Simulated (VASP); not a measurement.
# Ti2GeC (P6_3/mmc) in VASP: a series of runs

Runs on Ti2GeC. Level: r2SCAN. Tasks: single point.

Program: VASP 6.6.1. These are calculated values, not measurements. Logs are shortened: lines on timing, memory, paths and dates and some standing lists are left out, and cuts for length are marked.

## 1. The cell of the first run

Symmetry: P6_3/mmc, No. 194, hexagonal system. The conventional cell has a = 3.147 Å, b = 3.147 Å, c = 13.149 Å, α = 90.00°, β = 90.00°, γ = 120.00°. Within 3.0 Å of Ti (site symmetry 3m) lie 3 C at 2.15 Å and 3 Ge at 2.80 Å and 3 Ti at 2.94 Å. Ge (site symmetry -6m2) has 6 Ti at 2.80 Å and 6 Ge at 3.15 Å and 6 C at 3.76 Å within 3.8 Å. Within 2.8 Å of C (site symmetry -3m) lie 6 Ti at 2.15 Å.

## 2. Single point, r2SCAN (14.09 Å³/atom)

POSCAR

```
Ti2GeC
1.0
    3.1466310350      0.0000000000      0.0000000000
   -1.5733155175      2.7250624126      0.0000000000
    0.0000000000      0.0000000000     13.1493036352
Ti Ge C
4 2 2
Direct
    0.6666666667      0.3333333333      0.5876617198
    0.3333333333      0.6666666667      0.4123382802
    0.3333333333      0.6666666667      0.0876617198
    0.6666666667      0.3333333333      0.9123382802
    0.6666666667      0.3333333333      0.2500000000
    0.3333333333      0.6666666667      0.7500000000
    0.0000000000      0.0000000000      0.5000000000
    0.0000000000      0.0000000000      0.0000000000
```

INCAR.step1

```
PREC = Accurate
ENCUT = 520
ISMEAR = 0
SIGMA = 0.1
LREAL = False
LASPH = True
NELM = 60
NBANDS = 52
GGA = PE
ALGO = Normal
EDIFF = 1E-4
LWAVE = True
LCHARG = False
```

INCAR.step2

```
PREC = Accurate
ENCUT = 520
EDIFF = 1E-7
ISMEAR = 0
SIGMA = 0.1
LREAL = False
LASPH = True
NELM = 60
ALGO = Normal
ISIF = 2
LWAVE = False
LCHARG = False
METAGGA = R2SCAN
LMIXTAU = True
NBANDS = 52
ISTART = 1
```

KPOINTS

```
regular mesh
0
Gamma
  15 15 4
```

Potentials or basis: VASP PAW PBE potentials, release 64 (Ti_sv, Ge_d, C).

Command:

```bash
> cat potpaw_PBE.64/Ti_sv/POTCAR potpaw_PBE.64/Ge_d/POTCAR potpaw_PBE.64/C/POTCAR > POTCAR
> cp INCAR.step1 INCAR
> mpirun -np 1 vasp_std > vasp.out
> cp INCAR.step2 INCAR
> mpirun -np 1 vasp_std > vasp.out
```

OUTCAR:

```text
PREC = Accurate
   ENCUT = 520
   EDIFF = 1E-7
   ISMEAR = 0
   LREAL = False
   LASPH = True
   NELM = 60
   ISIF = 2
   METAGGA = R2SCAN
   ISTART = 1

 ion  position               nearest neighbor table
   1  0.667  0.333  0.588-   7 2.15   7 2.15   7 2.15   6 2.80   6 2.80   6 2.80
   2  0.333  0.667  0.412-   7 2.15   7 2.15   7 2.15   5 2.80   5 2.80   5 2.80
   3  0.333  0.667  0.088-   8 2.15   8 2.15   8 2.15   5 2.80   5 2.80   5 2.80
   4  0.667  0.333  0.912-   8 2.15   8 2.15   8 2.15   6 2.80   6 2.80   6 2.80
   5  0.667  0.333  0.250-   2 2.80   3 2.80   2 2.80   3 2.80   2 2.80   3 2.80
   6  0.333  0.667  0.750-   1 2.80   4 2.80   1 2.80   4 2.80   1 2.80   4 2.80
   7  0.000  0.000  0.500-   1 2.15   2 2.15   2 2.15   1 2.15   1 2.15   2 2.15
   8  0.000  0.000  0.000-   3 2.15   4 2.15   3 2.15   4 2.15   4 2.15   3 2.15

  LATTYP: Found a hexagonal cell.
 ALAT       =     3.1466310350
 C/A-ratio  =     4.1788514411

  Lattice vectors:

 A1 = (   3.1466310350,   0.0000000000,   0.0000000000)
 A2 = (  -1.5733155175,   2.7250624126,   0.0000000000)
 A3 = (   0.0000000000,   0.0000000000,  13.1493036352)

Analysis of symmetry for initial positions (statically):
=====================================================================
 Subroutine PRICEL returns:
 Original cell was already a primitive cell.

 Routine SETGRP: Setting up the symmetry group for a
 hexagonal supercell.

 Subroutine GETGRP returns: Found 24 space group operations
 (whereof 12 operations were pure point group operations)
 out of a pool of 24 trial point group operations.

The static configuration has the point symmetry D_3d.
 The point group associated with its full space group is D_6h.

Analysis of symmetry for dynamics (positions and initial velocities):
=====================================================================
 Subroutine PRICEL returns:
 Original cell was already a primitive cell.

 Routine SETGRP: Setting up the symmetry group for a
 hexagonal supercell.

 Subroutine GETGRP returns: Found 24 space group operations
 (whereof 12 operations were pure point group operations)
 out of a pool of 24 trial point group operations.

The dynamic configuration has the point symmetry D_3d.
 The point group associated with its full space group is D_6h.

 Subroutine INISYM returns: Found 24 space group operations
 (whereof 12 operations are pure point group operations),
 and found     1 'primitive' translations

----------------------------------------------------------------------------------------

                                     Primitive cell

  volume of cell :     112.7522

  direct lattice vectors                    reciprocal lattice vectors
     3.146631035  0.000000000  0.000000000     0.317800209  0.183482036  0.000000000
    -1.573315517  2.725062413  0.000000000     0.000000000  0.366964072  0.000000000
     0.000000000  0.000000000 13.149303635     0.000000000  0.000000000  0.076049655

  length of vectors
     3.146631035  3.146631035 13.149303635     0.366964072  0.366964072  0.076049655

  position of ions in fractional coordinates (direct lattice)
     0.666666667  0.333333333  0.587661720
     0.333333333  0.666666667  0.412338280
     0.333333333  0.666666667  0.087661720
     0.666666667  0.333333333  0.912338280
     0.666666667  0.333333333  0.250000000
     0.333333333  0.666666667  0.750000000
     0.000000000  0.000000000  0.500000000
     0.000000000  0.000000000  0.000000000

  ion indices of the primitive-cell ions
   primitive index   ion index
                 1           1
                 2           2
                 3           3
                 4           4
                 5           5
                 6           6
                 7           7
                 8           8

----------------------------------------------------------------------------------------

 KPOINTS: regular mesh

Automatic generation of k-mesh.
 Grid dimensions read from file:
 generate k-points for:   15   15    4

 Generating k-lattice:

  Cartesian coordinates                     Fractional coordinates (reciprocal lattice)
     0.021186681  0.012232136  0.000000000     0.066666667 -0.000000000  0.000000000
     0.000000000  0.024464271  0.000000000     0.000000000  0.066666667  0.000000000
     0.000000000  0.000000000  0.019012414     0.000000000  0.000000000  0.250000000

  Length of vectors
     0.024464271  0.024464271  0.019012414

  Shift w.r.t. Gamma in fractional coordinates (k-lattice)
     0.000000000  0.000000000  0.000000000

 Subroutine IBZKPT returns following result:
 ===========================================

 Found     81 irreducible k-points:

 Following reciprocal coordinates:
            Coordinates               Weight
  0.000000  0.000000  0.000000      1.000000
  0.066667  0.000000  0.000000      6.000000
  0.133333  0.000000  0.000000      6.000000
  0.200000  0.000000  0.000000      6.000000
  0.266667  0.000000  0.000000      6.000000
  0.333333  0.000000  0.000000      6.000000
[... 16 lines left out ...]
  0.333333  0.200000  0.000000     12.000000
  0.400000  0.200000  0.000000      6.000000
 [... further k-points ...]
   k-points           NKPTS =     81   k-points in BZ     NKDIM =     81   number of bands    NBANDS=     52
   number of dos      NEDOS =    301   number of ions     NIONS =      8
   total plane-waves  NPLWV =  56448
   dimension x,y,z NGX =    24 NGY =   24 NGZ =   98
   dimension x,y,z NGXF=    48 NGYF=   48 NGZF=  196
   ions per type =               4   2   2
   NGX,Y,Z   is equivalent  to a cutoff of  12.68, 12.68, 12.39 a.u.
   NGXF,Y,Z  is equivalent  to a cutoff of  25.36, 25.36, 24.78 a.u.
 SYSTEM =  unknown system
   PREC   = accura    normal or accurate (medium, high low for compatibility)
   ISTART =      1    job   : 0-new  1-cont  2-samecut
   ICHARG =      0    charge: 1-file 2-atom 10-const
   ISPIN  =      1    spin polarized calculation?
   LNONCOLLINEAR =      F non collinear calculations
   LSORBIT =      F    spin-orbit coupling
   LASPH  =      T    aspherical Exc in radial PAW
   ENCUT  =  520.0 eV  38.22 Ry    6.18 a.u.   5.85  5.85 24.45*2*pi/ulx,y,z
   NELM   =     60;   NELMIN=  2; NELMDL=  0     # of ELM steps
   EDIFF  = 0.1E-06   stopping-criterion for ELM
   LREAL  =      F    real-space projection
   EDIFFG = 0.1E-05   stopping-criterion for IOM
   NSW    =      0    number of steps for IOM
   IBRION =     -1    ionic relax: 0-MD 1-quasi-New 2-CG
   NFREE  =      0    steps in history (QN), initial steepest desc. (CG)
   ISIF   =      2    stress and relaxation
   ISYM   =      2    0-nonsym 1-usesym 2-fastsym
   POTIM  = 0.5000    time-step for ionic-motion
   TEBEG  =    0.0;   TEEND  =   0.0 temperature during run
   PSTRESS=    0.0 pullay stress
   NELECT =      84.0000    total number of electrons
   NUPDOWN=      -1.0000    fix difference up-down
   EMIN   =  10.00;   EMAX   =-10.00  energy-range for DOS
   EFERMI =   0.00;   METHOD = LEGACY
   ISMEAR =     0;   SIGMA  =   0.10  broadening in eV -4-tet -1-fermi 0-gaus
   EFERMI_NEDOS =   21; number of points for ismear=-14 and -15
   IALGO  =     38    algorithm
   IMIX   =      4    mixing-type and parameters
     AMIX     =   0.40;   BMIX     =  1.00
     AMIX_MAG =   1.60;   BMIX_MAG =  1.00
  volume/ion in A,a.u.               =      14.09        95.11
  Fermi-wavevector in a.u.,A,eV,Ry     =   1.484088  2.804519 29.967056  2.202516
  Thomas-Fermi vector in A             =   2.597668
   LORBIT       =      0    0 simple, 1 ext, 2 COOP (PROOUT), +10 PAW based schemes
   METAGGA = R2SCAN    functional components
   LHFCALC =     F    Hartree Fock is set to
   AEXX    =    0.0000 exact exchange contribution
   IVDW    =     0    specifies the selected vdW correction
   LEPSILON=     F    determine dielectric tensor
   LRPA    =     F    only Hartree local field effects (RPA)
 non-spin polarized calculation
 Gauss-broadening in eV      SIGMA  =   0.10
  energy-cutoff  :      520.00
  volume of cell :      112.75
 maximum number of plane-waves:      3068
 NGX is ok and might be reduce to    24
   NGX = 11   NGY = 11   NGZ = 49

 number of electron      83.9999997 magnetization

 Free energy of the ion-electron system (eV)
  ---------------------------------------------------
  ext. energy  EPLUGINS =         0.00000000
  ---------------------------------------------------
  free energy    TOTEN  =      -106.41204921 eV

  energy without entropy =     -106.39248809  energy(sigma->0) =     -106.40226865

 E-fermi :   8.4799     XC(G=0): -12.8371

 val. band max:        8.4411062690   @ k =   0.3333   0.2000   0.5000
 cond. band min:       8.4810708511   @ k =   0.1333   0.0667   0.2500
 fundamental gap:      0.0399645821
 Fermi energy:         8.4799132247

 k-point     1 :       0.0000    0.0000    0.0000
  band No.  band energies     occupation
      1     -51.0184      2.00000
      2     -51.0182      2.00000
      3     -50.9574      2.00000
      4     -50.9572      2.00000
      5     -26.4467      2.00000
      6     -26.4404      2.00000
[... 44 lines left out ...]
     51      10.7281      0.00000
     52      10.7281      0.00000

 k-point     2 :       0.0667    0.0000    0.0000
  band No.  band energies     occupation
      1     -51.0162      2.00000
      2     -51.0161      2.00000
      3     -50.9565      2.00000
      4     -50.9563      2.00000
      5     -26.4429      2.00000
      6     -26.4368      2.00000
[... 44 lines left out ...]
     51      10.7549      0.00000
     52      10.7615      0.00000
[... 1153 lines left out ...]
     51      11.1695      0.00000
     52      11.2464      0.00000

 k-point    24 :       0.4000    0.2000    0.0000
  band No.  band energies     occupation
      1     -50.9565      2.00000
      2     -50.9564      2.00000
      3     -50.9441      2.00000
      4     -50.9440      2.00000
      5     -26.3836      2.00000
      6     -26.3822      2.00000
[... 44 lines left out ...]
     51      11.1772      0.00000
     52      11.2081      0.00000

 [... further k-points ...]

------------------------ aborting loop because EDIFF is reached ----------------------------------------

  FORCE on cell =-STRESS in cart. coord.  units (eV):
  Direction    XX          YY          ZZ          XY          YZ          ZX
  --------------------------------------------------------------------------------------
  -------------------------------------------------------------------------------------
  Total       -5.6715952     -5.6715952     -5.7132046      0.0000000      0.0000000      0.0000000
  in kB      -80.5917861    -80.5917861    -81.1830442      0.0000000      0.0000000      0.0000000
  external PRESSURE =     -80.7888722 kB  Pullay stress =       0.0000000 kB

 VOLUME and BASIS-vectors are now :
 -----------------------------------------------------------------------------
  energy-cutoff  :      520.00
  volume of cell :      112.75
      direct lattice vectors                 reciprocal lattice vectors
     3.146631035  0.000000000  0.000000000     0.317800209  0.183482036  0.000000000
    -1.573315517  2.725062413  0.000000000     0.000000000  0.366964072  0.000000000
     0.000000000  0.000000000 13.149303635     0.000000000  0.000000000  0.076049655

 POSITION                                       TOTAL-FORCE (eV/Angst)
 -----------------------------------------------------------------------------------
      1.57332      0.90835      7.72734         0.000000      0.000000      0.073625
     -0.00000      1.81671      5.42196         0.000000     -0.000000     -0.073625
     -0.00000      1.81671      1.15269         0.000000     -0.000000      0.073625
      1.57332      0.90835     11.99661         0.000000      0.000000     -0.073625
      1.57332      0.90835      3.28733         0.000000     -0.000000      0.000000
     -0.00000      1.81671      9.86198        -0.000000      0.000000      0.000000
      0.00000      0.00000      6.57465         0.000000      0.000000      0.000000
      0.00000      0.00000      0.00000         0.000000      0.000000      0.000000
 -----------------------------------------------------------------------------------
    total drift:                               -0.000000      0.000000     -0.000000

  FREE ENERGIE OF THE ION-ELECTRON SYSTEM (eV)
  ---------------------------------------------------
  free  energy   TOTEN  =      -106.4120492132 eV

  energy  without entropy=     -106.3924880900  energy(sigma->0) =     -106.40226865
```

Run time: 56 min. Hardware: 1 thread of AMD EPYC 9755, shared host; peak memory 0.48 GiB.

What came out:

```
Free energy            : -106.4120 eV
Pressure               : -8.1 GPa
Largest force          : 0.074 eV/Å
Band gap on the k mesh : zero (bands 42 and 43 overlap by 1.29 eV)
```

Forces on the atoms (eV/Å):
```
Ti   0.000  0.000  0.074
Ti   0.000  0.000 -0.074
Ti   0.000  0.000  0.074
Ti   0.000  0.000 -0.074
Ge   0.000  0.000  0.000
Ge   0.000  0.000  0.000
C    0.000  0.000  0.000
C    0.000  0.000  0.000
```

Caveat: the cell stands under tension; the PAW data sets were made with another functional, which shifts forces and pressure a little.

## 3. Single point, r2SCAN (14.63 Å³/atom)

This run uses another cell than the first one, of 14.63 Å³/atom.

POSCAR

```
Ti2GeC
1.0
    3.1848024881      0.0000000000      0.0000000000
   -1.5924012440      2.7581198607      0.0000000000
    0.0000000000      0.0000000000     13.3203675834
Ti Ge C
4 2 2
Direct
    0.6666666667      0.3333333333      0.5864411209
    0.3333333333      0.6666666667      0.4135588791
    0.3333333333      0.6666666667      0.0864411209
    0.6666666667      0.3333333333      0.9135588791
    0.6666666667      0.3333333333      0.2500000000
    0.3333333333      0.6666666667      0.7500000000
    0.0000000000      0.0000000000      0.5000000000
    0.0000000000      0.0000000000      0.0000000000
```

INCAR.step1

```
PREC = Accurate ; ENCUT = 520
ISMEAR = 0 ; SIGMA = 0.1
LREAL = F ; LASPH = T
NELM = 100 ; NBANDS = 52
GGA = PE ; ALGO = Normal
EDIFF = 1E-4 ; LWAVE = T
LCHARG = F
```

INCAR.step2

```
PREC = Accurate ; ENCUT = 520
EDIFF = 1E-6 ; ISMEAR = 0
SIGMA = 0.1 ; LREAL = F
LASPH = T ; NELM = 100
ALGO = Normal ; ISIF = 2
LWAVE = F ; LCHARG = F
METAGGA = R2SCAN ; LMIXTAU = T
NBANDS = 52 ; ISTART = 1
```

KPOINTS is that of step 2.

Potentials or basis: VASP PAW PBE potentials, release 64 (Ti_sv, Ge_d, C).

Command:

```bash
> cat potpaw_PBE.64/Ti_sv/POTCAR potpaw_PBE.64/Ge_d/POTCAR potpaw_PBE.64/C/POTCAR > POTCAR
> cp INCAR.step1 INCAR
> mpirun -np 1 vasp_std > vasp.out
> cp INCAR.step2 INCAR
> mpirun -np 1 vasp_std > vasp.out
```

Run time: 54 min. Hardware: 1 thread of Oxide Virtual Turin-like, shared host; peak memory 0.48 GiB.

It converged, with:

- Free energy: -106.1360 eV
- Pressure: -12.4 GPa
- Largest force: 0.074 eV/Å
- Band gap on the k mesh: zero (bands 42 and 43 overlap by 1.22 eV)

Forces on the atoms (eV/Å):
```
Ti   0.000  0.000  0.074
Ti   0.000  0.000 -0.074
Ti   0.000  0.000  0.074
Ti   0.000  0.000 -0.074
Ge   0.000  0.000  0.000
Ge   0.000  0.000  0.000
C    0.000  0.000  0.000
C    0.000  0.000  0.000
```

Stress tensor (GPa, compression positive):
```
-12.33   0.00   0.00
  0.00 -12.33   0.00
  0.00   0.00 -12.41
```

Levels at points of the mesh, in eV from the Fermi level:
| k point | band 40 | band 41 | band 42 | band 43 | band 44 | band 45 |
| --- | --- | --- | --- | --- | --- | --- |
| (0.00, 0.00, 0.00) | 0.42 | 0.42 | 0.46 | 0.46 | 0.56 | 1.06 |
| (0.00, 0.00, 0.50) | 0.42 | 0.44 | 0.44 | 0.44 | 0.44 | 1.16 |

Caveat: the cell stands under tension; the PAW data sets were made with another functional, which shifts forces and pressure a little.

The gap in the log of VASP goes by the Fermi energy; the results here count the filled bands.